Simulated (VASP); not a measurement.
# LiMg3 (P1) in VASP: further runs, part 2 of 3

VASP 6.6.1. The steps go on from the part before.

### 4 Single point, PBEsol

Contents of INCAR:

```
SYSTEM = LiMg3
ALGO = Normal
EDIFF = 1E-6
ENCUT = 520
GGA = PS
ISIF = 2
ISMEAR = 1
LASPH = .True.
LCHARG = .False.
LREAL = .False.
LWAVE = .False.
NBANDS = 12
NELM = 100
PREC = Accurate
SIGMA = 0.1
```

Contents of KPOINTS:

```
k-points
0
Gamma
  6 6 2
  0 0 0
```

Contents of POSCAR:

```
LiMg3
1.0
    3.1461700000      0.0000000000      0.0000000000
   -1.5730900000      2.7246700000      0.0000000000
    0.0000000000      0.0000000000     10.1216000000
Li Mg
1 3
Direct
    0.5959100000      0.2683800000      0.4980000000
    0.6963500000      0.3240200000      0.0163100000
    0.0351407661      0.0347500000      0.7625200000
    0.9465300000      0.9790200000      0.2258800000
```

Potentials or basis: VASP PAW PBE potentials, release 64 (Li_sv, Mg).

Launch:

```bash
cat potpaw_PBE.64/Li_sv/POTCAR potpaw_PBE.64/Mg/POTCAR > POTCAR
mpirun -np 1 vasp_std > vasp.out
```

OUTCAR:

```text
SYSTEM = LiMg3
   EDIFF = 1E-6
   ENCUT = 520
   GGA = PS
   ISIF = 2
   ISMEAR = 1
   LASPH = .True.
   LREAL = .False.
   NELM = 100
   PREC = Accurate

 ion  position               nearest neighbor table
   1  0.596  0.268  0.498-   3 3.09
   2  0.696  0.324  0.016-   4 2.67   4 2.78   4 2.95   3 3.09   3 3.14   3 3.22
   3  0.035  0.035  0.763-   1 3.09   2 3.09   2 3.14   2 3.22
   4  0.947  0.979  0.226-   2 2.67   2 2.78   2 2.95

  LATTYP: Found a hexagonal cell.
 ALAT       =     3.1461700000
 C/A-ratio  =     3.2171179561

  Lattice vectors:

 A1 = (   3.1461700000,   0.0000000000,   0.0000000000)
 A2 = (  -1.5730900000,   2.7246700000,   0.0000000000)
 A3 = (   0.0000000000,   0.0000000000,  10.1216000000)

Analysis of symmetry for initial positions (statically):
=====================================================================
 Subroutine PRICEL returns:
 Original cell was already a primitive cell.

 Routine SETGRP: Setting up the symmetry group for a
 hexagonal supercell.

 Subroutine GETGRP returns: Found  1 space group operations
 (whereof  1 operations were pure point group operations)
 out of a pool of 24 trial point group operations.

The static configuration has the point symmetry C_1 .

Analysis of symmetry for dynamics (positions and initial velocities):
=====================================================================
 Subroutine PRICEL returns:
 Original cell was already a primitive cell.

 Routine SETGRP: Setting up the symmetry group for a
 hexagonal supercell.

 Subroutine GETGRP returns: Found  1 space group operations
 (whereof  1 operations were pure point group operations)
 out of a pool of 24 trial point group operations.

The dynamic configuration has the point symmetry C_1 .

 Subroutine INISYM returns: Found  1 space group operations
 (whereof  1 operations are pure point group operations),
 and found     1 'primitive' translations

[... 123 lines left out ...]
   GGA     = PS    functional components
   LHFCALC =     F    Hartree Fock is set to
   AEXX    =    0.0000 exact exchange contribution
   IVDW    =     0    specifies the selected vdW correction
   LEPSILON=     F    determine dielectric tensor
   LRPA    =     F    only Hartree local field effects (RPA)
 non-spin polarized calculation
 Methfessel and Paxton  Order N= 1 SIGMA  =   0.10
  energy-cutoff  :      520.00
  volume of cell :       86.77
 maximum number of plane-waves:      2362
   NGX = 11   NGY = 11   NGZ = 37

 number of electron       8.9999998 magnetization

 Free energy of the ion-electron system (eV)
  ---------------------------------------------------
  ext. energy  EPLUGINS =         0.00000000
  ---------------------------------------------------
  free energy    TOTEN  =        -6.83271827 eV

  energy without entropy =       -6.83099457  energy(sigma->0) =       -6.83214370

 E-fermi :   2.2304     XC(G=0):  -8.2362

 val. band max:        2.2056091425   @ k =   0.5000  -0.0000   0.0000
 cond. band min:       2.2503860446   @ k =   0.3333   0.1667   0.0000
 fundamental gap:      0.0447769021
 Fermi energy:         2.2303620314

 k-point     1 :       0.0000    0.0000    0.0000
  band No.  band energies     occupation
      1     -43.8896      2.00000
      2      -4.7270      2.00000
      3      -3.2420      2.00000
      4      -1.7187      2.00000
      5       1.0831      2.00000
      6       2.3699     -0.06390
      7       7.8835      0.00000
      8       8.6652      0.00000
      9      13.3205      0.00000
     10      13.4098      0.00000
     11      13.4397      0.00000
     12      13.4922      0.00000
[... 331 lines left out ...]
 k-point    24 :      -0.1667    0.1667    0.5000
  band No.  band energies     occupation
      1     -43.8872      2.00000
      2      -4.1408      2.00000
      3      -2.8608      2.00000
      4      -0.5022      2.00000
      5       0.2609      2.00000
      6       4.9213      0.00000
      7       5.3885      0.00000
      8       8.7152      0.00000
      9       9.7509      0.00000
     10      11.2316      0.00000
     11      11.3702      0.00000
     12      11.7985      0.00000

 [... further k-points ...]
[... 5 lines left out ...]
  --------------------------------------------------------------------------------------
  -------------------------------------------------------------------------------------
  Total        1.3369391      0.8600765      1.1704608     -0.2585828     -0.0160279      0.3536649
  in kB       24.6874896     15.8818987     21.6133560     -4.7749079     -0.2959668      6.5306629
  external PRESSURE =      20.7275814 kB  Pullay stress =       0.0000000 kB

 VOLUME and BASIS-vectors are now :
 -----------------------------------------------------------------------------
  energy-cutoff  :      520.00
  volume of cell :       86.77
      direct lattice vectors                 reciprocal lattice vectors
     3.146170000  0.000000000  0.000000000     0.317846779  0.183509045  0.000000000
    -1.573090000  2.724670000  0.000000000     0.000000000  0.367016923  0.000000000
     0.000000000  0.000000000 10.121600000     0.000000000  0.000000000  0.098798609

 POSITION                                       TOTAL-FORCE (eV/Angst)
 -----------------------------------------------------------------------------------
      1.45265      0.73125      5.04056         0.044008      0.048092     -0.033497
      1.68112      0.88285      0.16508        -0.279446      0.072822     -1.179521
      0.05589      0.09468      7.71792        -0.023807     -0.079447     -0.207956
      1.43786      2.66751      2.28627         0.259245     -0.041466      1.420974
 -----------------------------------------------------------------------------------
    total drift:                                0.000130      0.000052      0.000402

  FREE ENERGIE OF THE ION-ELECTRON SYSTEM (eV)
  ---------------------------------------------------
  free  energy   TOTEN  =        -6.8327182716 eV

  energy  without entropy=       -6.8309945685  energy(sigma->0) =       -6.83214370
```

stdout:

```text
POSCAR found type information on POSCAR LiMg
 POSCAR found :  2 types and       4 ions
 scaLAPACK will be used
 -----------------------------------------------------------------------------
|                                                                             |
|                                                                             |
|     You enforced a specific xc type in the INCAR file but a different       |
|     I HOPE YOU KNOW WHAT YOU ARE DOING!                                     |
|                                                                             |
 -----------------------------------------------------------------------------

 LDA part: xc-table for (Slater+PW92), standard interpolation
 POSCAR, INCAR and KPOINTS ok, starting setup
 FFT: planning ... GRIDC
 FFT: planning ... GRID_SOFT
 FFT: planning ... GRID
 WAVECAR not read
 entering main loop
```

It took 88 s on 1 thread of AMD EPYC 7R13, shared host; peak memory 0.19 GiB.

What came out:

```
Free energy            : -6.8327 eV
Largest force          : 1.445 eV/Å
Band gap on the k mesh : none (metal or under the smearing width)
```

Forces in eV/Å, atoms in the order of the input:
```
Li   0.044  0.048 -0.033
Mg  -0.279  0.073 -1.180
Mg  -0.024 -0.079 -0.208
Mg   0.259 -0.041  1.421
```

Levels at points of the mesh, in eV from the Fermi level:
```csv
k point,band 2,band 3,band 4,band 5,band 6,band 7
"(0.00, 0.00, 0.00)",-6.96,-5.47,-3.95,-1.15,0.14,5.65
"(0.50, 0.00, 0.00)",-2.14,-1.99,-0.94,-0.25,-0.02,1.22
"(0.00, 0.50, 0.00)",-2.13,-2.00,-0.92,-0.26,0.04,1.22
"(0.50, 0.50, 0.00)",-2.13,-2.02,-0.97,-0.24,0.02,1.26
"(0.00, 0.00, 0.50)",-6.93,-5.64,-3.28,-2.43,2.21,2.79
"(0.50, 0.00, 0.50)",-2.09,-1.96,-1.00,-0.83,1.30,1.48
"(0.00, 0.50, 0.50)",-2.08,-1.99,-1.11,-0.65,1.32,1.55
"(0.50, 0.50, 0.50)",-2.08,-2.00,-1.09,-0.72,1.33,1.56
```

Caveat: the k mesh is coarse (spacing up to 0.38 Å⁻¹), so the values aren't converged; the cutoff is under 1.25 times the usual one of these potentials, so pressure, stress and relaxed cells hold a basis-set (Pulay) error; the PAW data sets were made with another functional, which shifts forces and pressure a little.

### 5 Single point, PBEsol

Contents of INCAR:

```
PREC = Accurate ; ENCUT = 520
EDIFF = 1E-6 ; ISMEAR = 1
SIGMA = 0.1 ; LREAL = False
LASPH = True ; NELM = 80
ALGO = Normal ; ISIF = 2
LWAVE = False ; LCHARG = True
GGA = PS ; LELF = True
LVHAR = True ; NBANDS = 12
```

Contents of KPOINTS:

```
regular mesh
0
Gamma
  6 6 2
```

Changes to POSCAR since step 4:

```diff
@@ -10,3 +10,3 @@
     0.6963500000      0.3240200000      0.0163100000
-    0.0351407661      0.0347500000      0.7625200000
+    0.0430869356      0.0347500000      0.7625200000
     0.9465300000      0.9790200000      0.2258800000
```

Potentials or basis: VASP PAW PBE potentials, release 64 (Li_sv, Mg).

Launch:

```bash
cat potpaw_PBE.64/Li_sv/POTCAR potpaw_PBE.64/Mg/POTCAR > POTCAR
mpirun -np 1 vasp_std > vasp.out
```

OUTCAR:

```text
PREC = Accurate
   ENCUT = 520
   EDIFF = 1E-6
   ISMEAR = 1
   LREAL = False
   LASPH = True
   NELM = 80
   ISIF = 2
   GGA = PS

 ion  position               nearest neighbor table
   1  0.596  0.268  0.498-   3 3.07
   2  0.696  0.324  0.016-   4 2.67   4 2.78   4 2.95   3 3.10   3 3.13   3 3.22
   3  0.043  0.035  0.763-   1 3.07   2 3.10   2 3.13   2 3.22
   4  0.947  0.979  0.226-   2 2.67   2 2.78   2 2.95

  LATTYP: Found a hexagonal cell.
 ALAT       =     3.1461700000
 C/A-ratio  =     3.2171179561

  Lattice vectors:

 A1 = (   3.1461700000,   0.0000000000,   0.0000000000)
 A2 = (  -1.5730900000,   2.7246700000,   0.0000000000)
 A3 = (   0.0000000000,   0.0000000000,  10.1216000000)

Analysis of symmetry for initial positions (statically):
=====================================================================
 Subroutine PRICEL returns:
 Original cell was already a primitive cell.

 Routine SETGRP: Setting up the symmetry group for a
 hexagonal supercell.

 Subroutine GETGRP returns: Found  1 space group operations
 (whereof  1 operations were pure point group operations)
[... 178 lines left out ...]
      1     -43.8906      2.00000
      2      -4.7270      2.00000
      3      -3.2419      2.00000
      4      -1.7187      2.00000
      5       1.0829      2.00000
      6       2.3699     -0.06400
      7       7.8828      0.00000
      8       8.6651      0.00000
      9      13.3199      0.00000
     10      13.4119      0.00000
     11      13.4422      0.00000
     12      13.4916      0.00000
[... 331 lines left out ...]
 k-point    24 :      -0.1667    0.1667    0.5000
  band No.  band energies     occupation
      1     -43.8882      2.00000
      2      -4.1408      2.00000
      3      -2.8607      2.00000
      4      -0.5023      2.00000
      5       0.2610      2.00000
      6       4.9211      0.00000
      7       5.3888      0.00000
      8       8.7130      0.00000
      9       9.7470      0.00000
     10      11.2325      0.00000
     11      11.3684      0.00000
     12      11.7975      0.00000

 [... further k-points ...]
[... 5 lines left out ...]
  --------------------------------------------------------------------------------------
  -------------------------------------------------------------------------------------
  Total        1.3325896      0.8600933      1.1755177     -0.2376636     -0.0210819      0.3713010
  in kB       24.6071745     15.8822084     21.7067350     -4.3886203     -0.3892919      6.8563258
  external PRESSURE =      20.7320393 kB  Pullay stress =       0.0000000 kB

 VOLUME and BASIS-vectors are now :
 -----------------------------------------------------------------------------
  energy-cutoff  :      520.00
  volume of cell :       86.77
      direct lattice vectors                 reciprocal lattice vectors
     3.146170000  0.000000000  0.000000000     0.317846779  0.183509045  0.000000000
    -1.573090000  2.724670000  0.000000000     0.000000000  0.367016923  0.000000000
     0.000000000  0.000000000 10.121600000     0.000000000  0.000000000  0.098798609

 POSITION                                       TOTAL-FORCE (eV/Angst)
 -----------------------------------------------------------------------------------
      1.45265      0.73125      5.04056         0.049624      0.049419     -0.036139
      1.68112      0.88285      0.16508        -0.267641      0.072053     -1.180837
      0.08089      0.09468      7.71792        -0.042084     -0.079979     -0.204332
      1.43786      2.66751      2.28627         0.260101     -0.041494      1.421308
 -----------------------------------------------------------------------------------
    total drift:                                0.000128      0.000050      0.000396

  FREE ENERGIE OF THE ION-ELECTRON SYSTEM (eV)
  ---------------------------------------------------
  free  energy   TOTEN  =        -6.8318962468 eV

  energy  without entropy=       -6.8302000939  energy(sigma->0) =       -6.83133086
```

Run time: 92 s. Hardware: 1 thread of AMD EPYC 7R13, shared host; peak memory 0.19 GiB.

Results:

```
Free energy            : -6.8319 eV
Largest force          : 1.446 eV/Å
Band gap on the k mesh : none (metal or under the smearing width)
```

Forces on the atoms (eV/Å):
```
Li   0.050  0.049 -0.036
Mg  -0.268  0.072 -1.181
Mg  -0.042 -0.080 -0.204
Mg   0.260 -0.041  1.421
```

Caveat: the k mesh is coarse (spacing up to 0.38 Å⁻¹), so the values aren't converged; the cutoff is under 1.25 times the usual one of these potentials, so pressure, stress and relaxed cells hold a basis-set (Pulay) error; the PAW data sets were made with another functional, which shifts forces and pressure a little.

(Continued in part 3 of 3.)
